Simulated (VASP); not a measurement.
# CSO (R3m) in VASP: notebook

Runs on CSO. Level: PBEsol. Tasks: single point.

Program: VASP 6.6.1. These are calculated values, not measurements. Logs are shortened: lines on timing, memory, paths and dates and some standing lists are left out, and cuts for length are marked.

### Step 1. The cell of the first run

Symmetry: R3m, No. 160, trigonal system. Conventional cell: a = 6.588 Å, b = 6.588 Å, c = 6.071 Å, α = 90.00°, β = 90.00°, γ = 120.00°. C (site symmetry 3m) has 1 O at 1.10 Å and 1 S at 1.56 Å within 1.6 Å. Within 2.1 Å of S (site symmetry 3m) lie 1 C at 1.56 Å. Within 1.5 Å of O (site symmetry 3m) lie 1 C at 1.10 Å.

### Step 2. Single point, PBEsol

INCAR reads:

```
ALGO = Normal
EDIFF = 1E-6
ENCUT = 600
GGA = PS
GGA_COMPAT = False
ISIF = 2
ISMEAR = 0
LASPH = True
LCHARG = True
LELF = True
LREAL = False
LVHAR = True
LWAVE = False
NBANDS = 15
NELM = 120
PREC = Accurate
SIGMA = 0.05
```

KPOINTS reads:

```
k-points
0
Gamma
  6 6 6
```

POSCAR reads:

```
CSO
1.0
    3.2939890256      1.9017854507      2.0235195782
   -3.2939890256      1.9017854507      2.0235195782
    0.0000000000     -3.8035709013      2.0235195782
C S O
1 1 1
Direct
    0.7977030000      0.7977030000      0.7977030000
    0.5410040000      0.5410040000      0.5410040000
    0.9791382888      0.9791382888      0.9791382888
```

Potentials or basis: VASP PAW PBE potentials, release 64 (C, S, O).

On the command line:

```
cat potpaw_PBE.64/C/POTCAR potpaw_PBE.64/S/POTCAR potpaw_PBE.64/O/POTCAR > POTCAR
mpirun -np 1 vasp_std > vasp.out
```

OUTCAR:

```text
EDIFF = 1E-6
   ENCUT = 600
   GGA = PS
   ISIF = 2
   ISMEAR = 0
   LASPH = True
   LREAL = False
   NELM = 120
   PREC = Accurate

 ion  position               nearest neighbor table
   1  0.798  0.798  0.798-   3 1.10   2 1.56
   2  0.541  0.541  0.541-   1 1.56
   3  0.979  0.979  0.979-   1 1.10

  LATTYP: Found a trigonal (rhomboedric) cell.
 ALAT       =     4.3083387848
 COS(alpha) =    -0.1691079086

  Lattice vectors:

 A1 = (   3.2939890256,   1.9017854507,   2.0235195782)
 A2 = (  -3.2939890256,   1.9017854507,   2.0235195782)
 A3 = (   0.0000000000,  -3.8035709013,   2.0235195782)

Analysis of symmetry for initial positions (statically):
=====================================================================
 Subroutine PRICEL returns:
 Original cell was already a primitive cell.

 Routine SETGRP: Setting up the symmetry group for a
 trigonal (rhombohedral) supercell.

 Subroutine GETGRP returns: Found  6 space group operations
 (whereof  6 operations were pure point group operations)
 out of a pool of 12 trial point group operations.

The static configuration has the point symmetry C_3v.

Analysis of symmetry for dynamics (positions and initial velocities):
=====================================================================
 Subroutine PRICEL returns:
 Original cell was already a primitive cell.

 Routine SETGRP: Setting up the symmetry group for a
 trigonal (rhombohedral) supercell.

 Subroutine GETGRP returns: Found  6 space group operations
 (whereof  6 operations were pure point group operations)
 out of a pool of 12 trial point group operations.

The dynamic configuration has the point symmetry C_3v.

 Subroutine INISYM returns: Found  6 space group operations
 (whereof  6 operations are pure point group operations),
 and found     1 'primitive' translations

----------------------------------------------------------------------------------------

                                     Primitive cell

  volume of cell :      76.0575

  direct lattice vectors                    reciprocal lattice vectors
     3.293989026  1.901785451  2.023519578     0.151791641  0.087636945  0.164729483
    -3.293989026  1.901785451  2.023519578    -0.151791641  0.087636945  0.164729483
     0.000000000 -3.803570901  2.023519578     0.000000000 -0.175273890  0.164729483

  length of vectors
     4.308338785  4.308338785  4.308338785     0.240534278  0.240534278  0.240534278

  position of ions in fractional coordinates (direct lattice)
     0.797703000  0.797703000  0.797703000
     0.541004000  0.541004000  0.541004000
     0.979138289  0.979138289  0.979138289

  ion indices of the primitive-cell ions
   primitive index   ion index
                 1           1
                 2           2
                 3           3

----------------------------------------------------------------------------------------

 KPOINTS: k-points

Automatic generation of k-mesh.
 Grid dimensions read from file:
 generate k-points for:    6    6    6

 Generating k-lattice:

  Cartesian coordinates                     Fractional coordinates (reciprocal lattice)
     0.025298607  0.014606157  0.027454914     0.166666667  0.000000000 -0.000000000
    -0.025298607  0.014606157  0.027454914     0.000000000  0.166666667 -0.000000000
     0.000000000 -0.029212315  0.027454914    -0.000000000 -0.000000000  0.166666667

  Length of vectors
     0.040089046  0.040089046  0.040089046

  Shift w.r.t. Gamma in fractional coordinates (k-lattice)
     0.000000000  0.000000000  0.000000000

 Subroutine IBZKPT returns following result:
 ===========================================

 Found     32 irreducible k-points:

 Following reciprocal coordinates:
            Coordinates               Weight
  0.000000  0.000000  0.000000      1.000000
  0.166667 -0.000000  0.000000      6.000000
  0.333333  0.000000 -0.000000      6.000000
  0.500000 -0.000000  0.000000      3.000000
  0.166667  0.166667  0.000000      6.000000
  0.333333  0.166667  0.000000     12.000000
[... 16 lines left out ...]
  0.500000  0.500000  0.166667      6.000000
 -0.333333  0.500000  0.166667     12.000000
 [... further k-points ...]
   k-points           NKPTS =     32   k-points in BZ     NKDIM =     32   number of bands    NBANDS=     15
   number of dos      NEDOS =    301   number of ions     NIONS =      3
   total plane-waves  NPLWV =  46656
   dimension x,y,z NGX =    36 NGY =   36 NGZ =   36
   dimension x,y,z NGXF=    72 NGYF=   72 NGZF=   72
   ions per type =               1   1   1
   NGX,Y,Z   is equivalent  to a cutoff of  13.89, 13.89, 13.89 a.u.
   NGXF,Y,Z  is equivalent  to a cutoff of  27.78, 27.78, 27.78 a.u.
 SYSTEM =  unknown system
   PREC   = accura    normal or accurate (medium, high low for compatibility)
   ISTART =      0    job   : 0-new  1-cont  2-samecut
   ICHARG =      2    charge: 1-file 2-atom 10-const
   ISPIN  =      1    spin polarized calculation?
   LNONCOLLINEAR =      F non collinear calculations
   LSORBIT =      F    spin-orbit coupling
   LASPH  =      T    aspherical Exc in radial PAW
   ENCUT  =  600.0 eV  44.10 Ry    6.64 a.u.   8.60  8.60  8.60*2*pi/ulx,y,z
   NELM   =    120;   NELMIN=  2; NELMDL= -5     # of ELM steps
   EDIFF  = 0.1E-05   stopping-criterion for ELM
   LREAL  =      F    real-space projection
   EDIFFG = 0.1E-04   stopping-criterion for IOM
   NSW    =      0    number of steps for IOM
   IBRION =     -1    ionic relax: 0-MD 1-quasi-New 2-CG
   NFREE  =      0    steps in history (QN), initial steepest desc. (CG)
   ISIF   =      2    stress and relaxation
   ISYM   =      2    0-nonsym 1-usesym 2-fastsym
   POTIM  = 0.5000    time-step for ionic-motion
   TEBEG  =    0.0;   TEEND  =   0.0 temperature during run
   PSTRESS=    0.0 pullay stress
   NELECT =      16.0000    total number of electrons
   NUPDOWN=      -1.0000    fix difference up-down
   EMIN   =  10.00;   EMAX   =-10.00  energy-range for DOS
   EFERMI =   0.00;   METHOD = LEGACY
   ISMEAR =     0;   SIGMA  =   0.05  broadening in eV -4-tet -1-fermi 0-gaus
   EFERMI_NEDOS =   21; number of points for ismear=-14 and -15
   IALGO  =     38    algorithm
   IMIX   =      4    mixing-type and parameters
     AMIX     =   0.40;   BMIX     =  1.00
     AMIX_MAG =   1.60;   BMIX_MAG =  1.00
  volume/ion in A,a.u.               =      25.35       171.09
  Fermi-wavevector in a.u.,A,eV,Ry     =   0.973645  1.839923 12.898118  0.947985
  Thomas-Fermi vector in A             =   2.104041
   LORBIT       =      0    0 simple, 1 ext, 2 COOP (PROOUT), +10 PAW based schemes
   GGA     = PS    functional components
   LHFCALC =     F    Hartree Fock is set to
   AEXX    =    0.0000 exact exchange contribution
   IVDW    =     0    specifies the selected vdW correction
   LEPSILON=     F    determine dielectric tensor
   LRPA    =     F    only Hartree local field effects (RPA)
 non-spin polarized calculation
 Gauss-broadening in eV      SIGMA  =   0.05
  energy-cutoff  :      600.00
  volume of cell :       76.06
 maximum number of plane-waves:      2579
 NGX is ok and might be reduce to    36
   NGX = 17   NGY = 17   NGZ = 17

 number of electron      15.9999999 magnetization

 Free energy of the ion-electron system (eV)
  ---------------------------------------------------
  ext. energy  EPLUGINS =         0.00000000
  ---------------------------------------------------
  free energy    TOTEN  =       -20.30008587 eV

  energy without entropy =      -20.30008587  energy(sigma->0) =      -20.30008587

 E-fermi :  -2.3007     XC(G=0):  -6.7552

 val. band max:       -2.5185047322   @ k =   0.5000  -0.0000   0.0000
 cond. band min:       2.6271058863   @ k =  -0.1667   0.1667   0.0000
 fundamental gap:      5.1456106185
 Fermi energy:        -2.3007035636

 k-point     1 :       0.0000    0.0000    0.0000
  band No.  band energies     occupation
      1     -25.1126      2.00000
      2     -15.8416      2.00000
      3      -9.0392      2.00000
      4      -7.6267      2.00000
      5      -7.6267      2.00000
      6      -6.7629      2.00000
      7      -2.6477      2.00000
      8      -2.6477      2.00000
      9       2.7201      0.00000
     10       2.7201      0.00000
     11       3.0360      0.00000
     12       6.1735      0.00000
     13       9.0808      0.00000
     14       9.0808      0.00000
     15      10.5420      0.00000

 k-point     2 :       0.1667   -0.0000    0.0000
  band No.  band energies     occupation
      1     -25.1111      2.00000
      2     -15.8372      2.00000
      3      -8.9766      2.00000
      4      -7.6826      2.00000
      5      -7.6284      2.00000
      6      -6.8542      2.00000
      7      -2.7376      2.00000
      8      -2.6161      2.00000
      9       2.7492      0.00000
     10       2.7696      0.00000
     11       3.5377      0.00000
     12       6.1173      0.00000
     13       8.5183      0.00000
     14       8.9015      0.00000
     15      10.1294      0.00000

 k-point     3 :       0.3333    0.0000   -0.0000
  band No.  band energies     occupation
      1     -25.1082      2.00000
      2     -15.8284      2.00000
      3      -8.8276      2.00000
      4      -7.8100      2.00000
      5      -7.6315      2.00000
      6      -7.0409      2.00000
      7      -2.9021      2.00000
      8      -2.5515      2.00000
      9       2.8061      0.00000
     10       3.0762      0.00000
     11       4.5270      0.00000
     12       6.0083      0.00000
     13       7.7369      0.00000
     14       7.8067      0.00000
     15      10.3588      0.00000
[... 343 lines left out ...]
 k-point    23 :       0.5000    0.5000    0.1667
  band No.  band energies     occupation
      1     -25.1012      2.00000
      2     -15.7687      2.00000
      3      -8.9549      2.00000
      4      -7.9640      2.00000
      5      -7.7446      2.00000
      6      -6.9279      2.00000
      7      -2.8653      2.00000
      8      -2.7731      2.00000
      9       2.9178      0.00000
     10       3.1558      0.00000
     11       4.7943      0.00000
     12       6.2805      0.00000
     13       7.6403      0.00000
     14       8.5562      0.00000
     15       9.8483      0.00000

 k-point    24 :      -0.3333    0.5000    0.1667
  band No.  band energies     occupation
      1     -25.1023      2.00000
      2     -15.7845      2.00000
      3      -8.8305      2.00000
      4      -7.9125      2.00000
      5      -7.7408      2.00000
      6      -7.0756      2.00000
      7      -2.9408      2.00000
      8      -2.7569      2.00000
      9       3.0489      0.00000
     10       3.3267      0.00000
     11       5.1424      0.00000
     12       6.2327      0.00000
     13       7.2587      0.00000
     14       7.7939      0.00000
     15       9.2435      0.00000

 [... further k-points ...]

------------------------ aborting loop because EDIFF is reached ----------------------------------------

  FORCE on cell =-STRESS in cart. coord.  units (eV):
  Direction    XX          YY          ZZ          XY          YZ          ZX
  --------------------------------------------------------------------------------------
  -------------------------------------------------------------------------------------
  Total       -0.0949552     -0.0949552     10.2704976      0.0000000      0.0000000     -0.0000000
  in kB       -2.0002634     -2.0002634    216.3514141      0.0000000      0.0000000     -0.0000000
  external PRESSURE =      70.7836291 kB  Pullay stress =       0.0000000 kB

 VOLUME and BASIS-vectors are now :
 -----------------------------------------------------------------------------
  energy-cutoff  :      600.00
  volume of cell :       76.06
      direct lattice vectors                 reciprocal lattice vectors
     3.293989026  1.901785451  2.023519578     0.151791641  0.087636945  0.164729483
    -3.293989026  1.901785451  2.023519578    -0.151791641  0.087636945  0.164729483
     0.000000000 -3.803570901  2.023519578     0.000000000 -0.175273890  0.164729483

 POSITION                                       TOTAL-FORCE (eV/Angst)
 -----------------------------------------------------------------------------------
      0.00000      0.00000      4.84250         0.000000     -0.000000     -8.487632
      0.00000      0.00000      3.28420         0.000000     -0.000000     -0.397727
      0.00000      0.00000      5.94392         0.000000      0.000000      8.885359
 -----------------------------------------------------------------------------------
    total drift:                                0.000000      0.000000     -0.000515

  FREE ENERGIE OF THE ION-ELECTRON SYSTEM (eV)
  ---------------------------------------------------
  free  energy   TOTEN  =       -20.3000858740 eV

  energy  without entropy=      -20.3000858740  energy(sigma->0) =      -20.30008587
```

Wall time 39 s (1 thread of Intel Xeon 8481C, shared host); peak memory 0.22 GiB.

Results:

| Quantity | Value |
| --- | --- |
| Free energy | -20.3001 eV |
| Pressure | 7.1 GPa |
| Largest force | 8.885 eV/Å |
| Band gap on the k mesh | 5.15 eV (least direct gap 5.28 eV) |

Forces on the atoms (eV/Å):
```
C    0.000  0.000 -8.488
S    0.000  0.000 -0.398
O    0.000  0.000  8.885
```

Caveat: the cell differs from its parent crystal (all O atoms moved +0.075 Å, as atom 3 towards its neighbour atom 2 (S) at 2.735 Å); the stress differs along the axes, from -0 to 22 GPa; this functional lacks dispersion, which holds the molecules together, so the pressure and a relaxed volume are unreliable; the PAW data sets were made with another functional, which shifts forces and pressure a little. A k mesh can miss the band edges.

### Step 3. Single point, PBEsol

INCAR reads:

```
PREC = Accurate ; ENCUT = 600
EDIFF = 1E-6 ; ISMEAR = 0
SIGMA = 0.05 ; LREAL = F
LASPH = T ; NELM = 120
ALGO = Normal ; ISIF = 2
LWAVE = F ; LCHARG = F
GGA = PS ; NBANDS = 15
GGA_COMPAT = F
```

KPOINTS reads:

```
Automatic mesh
0
Gamma
  6 6 6
```

POSCAR: that of step 2 with these lines changed.

```diff
@@ -10,2 +10,2 @@
     0.5410040000      0.5410040000      0.5410040000
-    0.9791382888      0.9791382888      0.9791382888
+    0.9750200517      0.9750200517      0.9750200517
```

Potentials or basis: VASP PAW PBE potentials, release 64 (C, S, O).

On the command line:

```
cat potpaw_PBE.64/C/POTCAR potpaw_PBE.64/S/POTCAR potpaw_PBE.64/O/POTCAR > POTCAR
mpirun -np 1 vasp_std > vasp.out
```

Wall time 35 s (1 thread of Intel Xeon (Emerald Rapids), shared host); peak memory 0.22 GiB.

The run converged. Its results:

```
Free energy            : -20.0269 eV
Pressure               : 10.3 GPa
Largest force          : 13.081 eV/Å
Band gap on the k mesh : 5.22 eV (least direct gap 5.36 eV)
```

Forces in eV/Å, atoms in the order of the input:
```
C     0.000   0.000 -12.499
S     0.000   0.000  -0.582
O     0.000   0.000  13.081
```

Stress tensor (GPa, compression positive):
```
-0.22  0.00  0.00
 0.00 -0.22  0.00
 0.00  0.00 31.29
```

Levels at points of the mesh, in eV from the valence-band top:
```tsv
k point	band 4	band 5	band 6	band 7	band 8	band 9	band 10	band 11	band 12	band 13
(0.00, 0.00, 0.00)	-5.47	-5.47	-4.32	-0.13	-0.13	5.34	5.34	5.52	8.70	11.57
(0.50, 0.00, 0.00)	-5.70	-5.48	-4.67	-0.47	0.00	5.45	5.88	7.85	8.36	9.26
(0.50, 0.50, 0.00)	-5.80	-5.54	-4.42	-0.32	-0.16	5.34	5.68	7.16	8.69	10.40
(0.50, 0.50, 0.50)	-5.71	-5.71	-4.65	-0.53	-0.53	6.12	6.12	7.46	9.23	9.23
```

Caveat: the cell differs from its parent crystal (all O atoms moved +0.100 Å, as atom 3 towards its neighbour atom 2 (S) at 2.735 Å); the stress differs along the axes, from -0 to 31 GPa; this functional lacks dispersion, which holds the molecules together, so the pressure and a relaxed volume are unreliable; the PAW data sets were made with another functional, which shifts forces and pressure a little. A k mesh can miss the band edges.
